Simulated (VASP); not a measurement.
# Si (Fd-3m) in VASP: further runs, part 3 of 3

VASP 6.6.1. Earlier steps stand in the parts before.

### 6 Timeev, PBE

POSCAR

```
Si
1.0
    0.0000000000      2.7218511865      2.7218511865
    2.7218511865      0.0000000000      2.7218511865
    2.7218511865      2.7218511865      0.0000000000
Si
2
Direct
    0.5000000000      0.5000000000      0.5000000000
    0.7500000000      0.7500000000      0.7500000000
```

INCAR.step1

```
PREC = Accurate
ENCUT = 250
ISMEAR = 0
SIGMA = 0.02
EDIFF = 1E-7
LASPH = T
KPAR = 4
LWAVE = T
LCHARG = F
LOPTICS = T
ALGO = Normal
NBANDS = 16
NEDOS = 2000
CSHIFT = 0.1
GGA = PE
```

INCAR.step2

```
PREC = Accurate
ENCUT = 250
ISMEAR = 0
SIGMA = 0.02
LASPH = T
KPAR = 4
LWAVE = F
LCHARG = F
ALGO = TIMEEV
NBANDS = 16
NBANDSO = 4
NBANDSV = 8
IEPSILON = 1
NELM = 1000
CSHIFT = 0.2
OMEGAMAX = 8
LHARTREE = T
LADDER = F
LFXC = T
ISTART = 1
GGA = PE
```

KPOINTS

```
Automatic mesh
0
Gamma
  3 3 3
  0 0 0
```

Potentials or basis: VASP PAW PBE potentials, release 64 (Si_GW).

Command:

```console
cat potpaw_PBE.64/Si_GW/POTCAR > POTCAR
cp INCAR.step1 INCAR
mpirun -np 4 vasp_std > vasp.out
cp INCAR.step2 INCAR
mpirun -np 4 vasp_std > vasp.out
```

OUTCAR:

```text
PREC = Accurate
   ENCUT = 250
   ISMEAR = 0
   LASPH = T

   NBANDSO = 4

   NBANDSV = 8
   NELM = 1000

   CSHIFT = 0.2

   OMEGAMAX = 8

   LHARTREE = T

   LADDER = F

   LFXC = T
   ISTART = 1
   GGA = PE

 Found      4 irreducible k-points:

 Following reciprocal coordinates:
            Coordinates               Weight
  0.000000  0.000000  0.000000      1.000000
  0.333333  0.000000  0.000000      8.000000
  0.333333  0.333333  0.000000      6.000000
 -0.333333  0.333333  0.000000     12.000000
   k-points           NKPTS =      4   k-points in BZ     NKDIM =      4   number of bands    NBANDS=     16
   number of dos      NEDOS =    301   number of ions     NIONS =      2
   total plane-waves  NPLWV =   8000
   dimension x,y,z NGX =    20 NGY =   20 NGZ =   20
   dimension x,y,z NGXF=    40 NGYF=   40 NGZF=   40
   ions per type =               2
   NGX,Y,Z   is equivalent  to a cutoff of   8.64,  8.64,  8.64 a.u.
   NGXF,Y,Z  is equivalent  to a cutoff of  17.28, 17.28, 17.28 a.u.
 SYSTEM =  unknown system
   PREC   = accura    normal or accurate (medium, high low for compatibility)
   ISTART =      1    job   : 0-new  1-cont  2-samecut
   ICHARG =      0    charge: 1-file 2-atom 10-const
   ISPIN  =      1    spin polarized calculation?
   LNONCOLLINEAR =      F non collinear calculations
   LSORBIT =      F    spin-orbit coupling
   LASPH  =      T    aspherical Exc in radial PAW
   ENCUT  =  250.0 eV  18.37 Ry    4.29 a.u.   4.96  4.96  4.96*2*pi/ulx,y,z
   NELM   =   1000;   NELMIN=  2; NELMDL=  0     # of ELM steps
   EDIFF  = 0.1E-03   stopping-criterion for ELM
   LREAL  =      F    real-space projection
   EDIFFG = 0.1E-02   stopping-criterion for IOM
   NSW    =      0    number of steps for IOM
   IBRION =     -1    ionic relax: 0-MD 1-quasi-New 2-CG
   NFREE  =      0    steps in history (QN), initial steepest desc. (CG)
   ISIF   =      2    stress and relaxation
   ISYM   =      2    0-nonsym 1-usesym 2-fastsym
   POTIM  = 0.5000    time-step for ionic-motion
   TEBEG  =    0.0;   TEEND  =   0.0 temperature during run

   SCALEE = 1.0000    scale energy and forces
   PSTRESS=    0.0 pullay stress
   NELECT =       8.0000    total number of electrons
   NUPDOWN=      -1.0000    fix difference up-down
   EMIN   =  10.00;   EMAX   =-10.00  energy-range for DOS
   EFERMI =   0.00;   METHOD = LEGACY
   ISMEAR =     0;   SIGMA  =   0.02  broadening in eV -4-tet -1-fermi 0-gaus
   EFERMI_NEDOS =   21; number of points for ismear=-14 and -15
   IALGO  =     38    algorithm
   IMIX   =      4    mixing-type and parameters
     AMIX     =   0.40;   BMIX     =  1.00
     AMIX_MAG =   1.60;   BMIX_MAG =  1.00
  volume/ion in A,a.u.               =      20.16       136.08
  Fermi-wavevector in a.u.,A,eV,Ry     =   0.954766  1.804247 12.402783  0.911579
  Thomas-Fermi vector in A             =   2.083543
   LORBIT       =      0    0 simple, 1 ext, 2 COOP (PROOUT), +10 PAW based schemes
   GGA     = PE    functional components
   LHFCALC =     F    Hartree Fock is set to
   AEXX    =    0.0000 exact exchange contribution
   IVDW    =     0    specifies the selected vdW correction
   LEPSILON=     F    determine dielectric tensor
   LRPA    =     F    only Hartree local field effects (RPA)

   CSHIFT  =0.2000    complex shift for real part using Kramers Kronig

   OMEGAMAX=   8.0    maximum frequency

   LFXC                =     T    include DFT xc kernel in TD-HF and W

   LADDER              =     F    particle hole ladder diagrams for BSE/TD-HF and W (Nano-quanta)
   LRPAFORCE           =     F    calculate RPA forces

   LHARTREE            =     T    include Hartree terms (bubbles-RPA) in BSE/TD-HF

   IBSE                =     2    BSE modus: 0 exact, 1 time-evolution (store matrix), 10 time-evolution (implicit)

   KPOINT              =    -1   0   0   0    k-point index at which BSE equation is solved (and G at which response is eval.)

   LTRIPLET            =     F    triplet instead of singlet excitation (BSE only)

   ENCUTGW             =  -1.6    cutoff for response function in eV
   ENCUTGWSOFT         =  -1.6    soft cutoff for Coulomb kernel in GW response function in eV
   ENCUTLF             =  -1.0    cutoff for local field effects

   SCISSOR             =   0.0    scissor correction

   NOMEGA              =     0    number of frequencies

   NBANDSO             =     4    number of bands for electron-hole treatment (occupied)

   NBANDSV             =     8    number of bands for electron-hole treatment (virtual)
   NELMGW              =     1    number of iterations in solving QP/BSE equation
   NELMHF              =     1    number of iterations in the inner HF iteration

   ANTIRES             =     0    antiresonant part (0) no TDA (1) w=0 exact (2) accurate

   OMEGAMAX            =   8.0    maximum frequency

   CSHIFT              =   0.2    complex shift used in evaluation of response functions

   LSPECTRAL           =     F    use spectral functions
   NKREDLFX            =     1    NKREDLFY  =   1   NKREDLFZ  =   1
 non-spin polarized calculation
 Gauss-broadening in eV      SIGMA  =   0.02
  energy-cutoff  :      250.00
  volume of cell :       40.33
 maximum number of plane-waves:       375
   NGX =  9   NGY =  9   NGZ =  9

 Bands included in the BSE

 VB(min)=    1  VB(max)=    4

 CB(min)=    5  CB(max)=   12
```

OUTCAR.step1:

```text
PREC = Accurate
   ENCUT = 250
   ISMEAR = 0
   EDIFF = 1E-7
   LASPH = T
[... 520 lines left out ...]
  --------------------------------------------------------------------------------------------------------------
     0.00000    34.01199    34.01199    34.01199    -0.00000    -0.00000     0.00000
     0.42231    34.64754    34.64754    34.64754    -0.00000    -0.00000     0.00000
     0.84462    36.73509    36.73509    36.73509    -0.00000    -0.00000     0.00000
     1.26693    40.95118    40.95118    40.95118    -0.00000    -0.00000     0.00000
     1.68923    49.23742    49.23742    49.23742    -0.00000    -0.00000     0.00000
     2.11154    68.76366    68.76366    68.76366    -0.00000    -0.00000     0.00000
[... 92 lines left out ...]
    41.38623     0.76610     0.76610     0.76610     0.00000     0.00000    -0.00000
    41.80854     0.77089     0.77089     0.77089     0.00000     0.00000    -0.00000
```

OSZICAR.step1:

```text
N       E                     dE             d eps       ncg     rms          rms(c)
DAV:   1    -0.152877540674E+00   -0.15288E+00   -0.20447E+03   184   0.233E+02
DAV:   2    -0.101982134262E+02   -0.10045E+02   -0.96214E+01   176   0.491E+01
DAV:   3    -0.104489416973E+02   -0.25073E+00   -0.25060E+00   168   0.646E+00
DAV:   4    -0.104530112321E+02   -0.40695E-02   -0.40691E-02   184   0.930E-01
DAV:   5    -0.104530944576E+02   -0.83225E-04   -0.83225E-04   168   0.112E-01    0.334E+00
DAV:   6    -0.102868938279E+02    0.16620E+00   -0.69585E-02   160   0.826E-01    0.199E+00
DAV:   7    -0.102121169405E+02    0.74777E-01   -0.13976E-01   168   0.125E+00    0.173E-01
DAV:   8    -0.102152087485E+02   -0.30918E-02   -0.89476E-03   144   0.386E-01    0.304E-02
DAV:   9    -0.102153540294E+02   -0.14528E-03   -0.14466E-04   192   0.559E-02    0.193E-02
DAV:  10    -0.102153912693E+02   -0.37240E-04   -0.39085E-05   144   0.262E-02    0.248E-03
DAV:  11    -0.102153906879E+02    0.58148E-06   -0.24532E-06   192   0.636E-03    0.974E-04
DAV:  12    -0.102153906146E+02    0.73273E-07   -0.15382E-07   152   0.172E-03
   1 F= -.10215391E+02 E0= -.10215391E+02  d E =-.151912E-14
 imaginary and real dielectric function
```

Run time: 37 s. Hardware: 4 MPI ranks of AMD EPYC 7R43 (Zen 3), shared host; peak memory 0.09 GiB.

The run converged, but some of its settings lie outside the range that counts as converged, so its numbers aren't taken as properties of the crystal.

What came out:

```
Band gap on the k mesh : 0.70 eV, indirect (least direct gap 2.52 eV)
```

Caveat: the k mesh is coarse (spacing up to 0.67 Å⁻¹), so the values aren't converged; an odd mesh through Γ misses points on the zone boundary, where band edges often lie.
